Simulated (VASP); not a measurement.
# AlOs (Pm-3m) in VASP: further runs, part 2 of 2

VASP 6.6.1.

### 3 Relaxation of cell and atoms, LDA

This run uses another cell than the first one, of 13.40 Å³/atom, 1.020 times its volume.

INCAR

```
ALGO = Normal
EDIFF = 1E-6
EDIFFG = -0.001
ENCUT = 600
GGA = CA
IBRION = 2
ISIF = 3
ISMEAR = 1
LASPH = True
LCHARG = False
LREAL = False
LWAVE = False
NELM = 100
NSW = 80
PREC = Accurate
SIGMA = 0.15
```

KPOINTS

```
k-points
0
Gamma
  12 12 12
```

POSCAR

```
AlOs
1.0
    2.9923707708      0.0000000000      0.0000000000
    0.0000000000      2.9923707708      0.0000000000
    0.0000000000      0.0000000000      2.9923707708
Al Os
1 1
Direct
    0.0000000000      0.0000000000      0.0000000000
    0.5000000000      0.5000000000      0.5000000000
```

Potentials or basis: VASP PAW LDA potentials, release 64 (Al, Os).

On the command line:

```
cat potpaw_LDA.64/Al/POTCAR potpaw_LDA.64/Os/POTCAR > POTCAR
mpirun -np 1 vasp_std > vasp.out
```

OUTCAR:

```text
EDIFF = 1E-6
   EDIFFG = -0.001
   ENCUT = 600
   GGA = CA
   IBRION = 2
   ISIF = 3
   ISMEAR = 1
   LASPH = True
   LREAL = False
   NELM = 100
   NSW = 80
   PREC = Accurate

 ion  position               nearest neighbor table
   1  0.000  0.000  0.000-   2 2.59   2 2.59   2 2.59   2 2.59   2 2.59   2 2.59   2 2.59   2 2.59

   2  0.500  0.500  0.500-   1 2.59   1 2.59   1 2.59   1 2.59   1 2.59   1 2.59   1 2.59   1 2.59

  LATTYP: Found a simple cubic cell.
 ALAT       =     2.9923707708

  Lattice vectors:

 A1 = (   2.9923707708,   0.0000000000,   0.0000000000)
 A2 = (   0.0000000000,   2.9923707708,   0.0000000000)
 A3 = (   0.0000000000,   0.0000000000,   2.9923707708)

Analysis of symmetry for initial positions (statically):
=====================================================================
 Subroutine PRICEL returns:
 Original cell was already a primitive cell.

 Routine SETGRP: Setting up the symmetry group for a
 simple cubic supercell.

 Subroutine GETGRP returns: Found 48 space group operations
 (whereof 48 operations were pure point group operations)
 out of a pool of 48 trial point group operations.

The static configuration has the point symmetry O_h .

Analysis of symmetry for dynamics (positions and initial velocities):
=====================================================================
 Subroutine PRICEL returns:
 Original cell was already a primitive cell.

 Routine SETGRP: Setting up the symmetry group for a
 simple cubic supercell.

 Subroutine GETGRP returns: Found 48 space group operations
 (whereof 48 operations were pure point group operations)
 out of a pool of 48 trial point group operations.

The dynamic configuration has the point symmetry O_h .

 Subroutine INISYM returns: Found 48 space group operations
 (whereof 48 operations are pure point group operations),
 and found     1 'primitive' translations

[... 122 lines left out ...]
   IVDW    =     0    specifies the selected vdW correction
   LEPSILON=     F    determine dielectric tensor
   LRPA    =     F    only Hartree local field effects (RPA)
 conjugate gradient relaxation of ions
 non-spin polarized calculation
 Methfessel and Paxton  Order N= 1 SIGMA  =   0.15
  energy-cutoff  :      600.00
  volume of cell :       26.79
 maximum number of plane-waves:       922
 NGX is ok and might be reduce to    24
   NGX = 11   NGY = 11   NGZ = 11

--------------------------------------- Ionic step        1  -------------------------------------------

 number of electron      11.0000001 magnetization

 Free energy of the ion-electron system (eV)
  ---------------------------------------------------
  ext. energy  EPLUGINS =         0.00000000
  ---------------------------------------------------
  free energy    TOTEN  =       -17.66835711 eV

  energy without entropy =      -17.66731693  energy(sigma->0) =      -17.66801038

------------------------ aborting loop because EDIFF is reached ----------------------------------------

  FORCE on cell =-STRESS in cart. coord.  units (eV):
  Direction    XX          YY          ZZ          XY          YZ          ZX
  --------------------------------------------------------------------------------------
  -------------------------------------------------------------------------------------
  Total       -0.7054035     -0.7054035     -0.7054035      0.0000000     -0.0000000      0.0000000
  in kB      -42.1795538    -42.1795538    -42.1795538      0.0000000     -0.0000000      0.0000000
  external PRESSURE =     -42.1795538 kB  Pullay stress =       0.0000000 kB
[... 167 lines left out ...]
--------------------------------------- Ionic step        6  -------------------------------------------

 number of electron      11.0000002 magnetization

 Free energy of the ion-electron system (eV)
  ---------------------------------------------------
  ext. energy  EPLUGINS =         0.00000000
  ---------------------------------------------------
  free energy    TOTEN  =       -17.67418362 eV

  energy without entropy =      -17.67314960  energy(sigma->0) =      -17.67383895

 E-fermi :   9.1459     XC(G=0): -12.8893

 val. band max:        9.1392616088   @ k =   0.4167   0.2500   0.2500
 cond. band min:       9.1470363358   @ k =   0.3333   0.1667   0.0000
 fundamental gap:      0.0077747270
 Fermi energy:         9.1459186132

 k-point     1 :       0.0000    0.0000    0.0000
  band No.  band energies     occupation
      1      -1.8905      2.00000
      2       4.8287      2.00000
      3       4.8287      2.00000
      4       9.5603     -0.00066
      5       9.5603     -0.00066
      6       9.5603     -0.00066
      7      14.8415      0.00000
      8      14.8415      0.00000
      9      14.8415      0.00000
[... 265 lines left out ...]
 k-point    24 :       0.4167    0.3333    0.0000
  band No.  band energies     occupation
      1       2.3563      2.00000
      2       4.0786      2.00000
      3       6.7743      2.00000
      4       7.1995      2.00000
      5       7.7471      2.00000
      6       8.1887      2.00000
      7      11.7801     -0.00000
      8      14.4436      0.00000
      9      17.3702      0.00000

 [... further k-points ...]
[... 5 lines left out ...]
  --------------------------------------------------------------------------------------
  -------------------------------------------------------------------------------------
  Total       -0.0001423     -0.0001423     -0.0001423      0.0000000     -0.0000000      0.0000000
  in kB       -0.0086526     -0.0086526     -0.0086526      0.0000000     -0.0000000      0.0000000
  external PRESSURE =      -0.0086526 kB  Pullay stress =       0.0000000 kB
[... 17 lines left out ...]
  FREE ENERGIE OF THE ION-ELECTRON SYSTEM (eV)
  ---------------------------------------------------
  free  energy   TOTEN  =       -17.6741836249 eV

  energy  without entropy=      -17.6731496048  energy(sigma->0) =      -17.67383895

 reached required accuracy - stopping structural energy minimisation
```

CONTCAR:

```text
AlOs
   1.00000000000000
     2.9760455128430405   -0.0000000000000000    0.0000000000000000
    -0.0000000000000000    2.9760455128430405    0.0000000000000000
    -0.0000000000000000   -0.0000000000000000    2.9760455128430405
  Al              Os
     1     1
Direct
     0.0000000000000000    0.0000000000000000    0.0000000000000000
     0.5000000000000000    0.5000000000000000    0.5000000000000000

  0.00000000E+00  0.00000000E+00  0.00000000E+00
  0.00000000E+00  0.00000000E+00  0.00000000E+00
```

Wall time 17 s (1 thread of Intel Xeon 6975P-C (Granite Rapids), shared host); peak memory 0.16 GiB.

Results:

| Item | Value |
| --- | --- |
| Free energy | -17.6742 eV |
| Relaxed volume | 13.18 Å³/atom |
| Relaxed cell | a = 2.976 Å, b = 2.976 Å, c = 2.976 Å, α = 90.00°, β = 90.00°, γ = 90.00° |
| Space group after relaxing (to 0.05 Å) | Pm-3m (No. 221) |
| Energy gained by relaxing | 2.9 meV/atom |
| Ionic steps | 6 |
| Pressure after relaxing | 0.0 GPa |

Step by step:
```
step  energy change (eV)  largest force (eV/Å)  pressure (GPa)  volume (Å³)
   1              0.0000                0.0000           -4.22        26.79
   2              0.0219                0.0000           10.10        25.45
   3             -0.0058                0.0000           -0.05        26.36
   4             -0.0058                0.0000            0.03        26.36
   5             -0.0058                0.0000           -0.05        26.36
   6             -0.0058                0.0000            0.00        26.36
```

Final structure:
```
CELL_PARAMETERS angstrom
2.97605 0.00000 0.00000
0.00000 2.97605 0.00000
0.00000 0.00000 2.97605
ATOMIC_POSITIONS crystal
Al 0.00000 0.00000 0.00000
Os 0.50000 0.50000 0.50000
```

Levels at points of the mesh, in eV from the Fermi level:
```tsv
k point	band 2	band 3	band 4	band 5	band 6	band 7	band 8	band 9
(0.00, 0.00, 0.00)	-4.32	-4.32	0.41	0.41	0.41	5.70	5.70	5.70
(0.50, 0.00, 0.00)	-5.94	-3.40	-1.90	-1.90	0.77	2.65	7.11	10.67
(0.50, 0.50, 0.00)	-4.19	-1.83	-1.83	-1.36	-1.36	2.21	4.58	7.49
(0.50, 0.50, 0.50)	-5.36	-5.36	2.26	2.35	2.35	3.63	3.63	3.63
```

Caveat: spin-orbit coupling is left out, which moves the levels of the heavy elements.
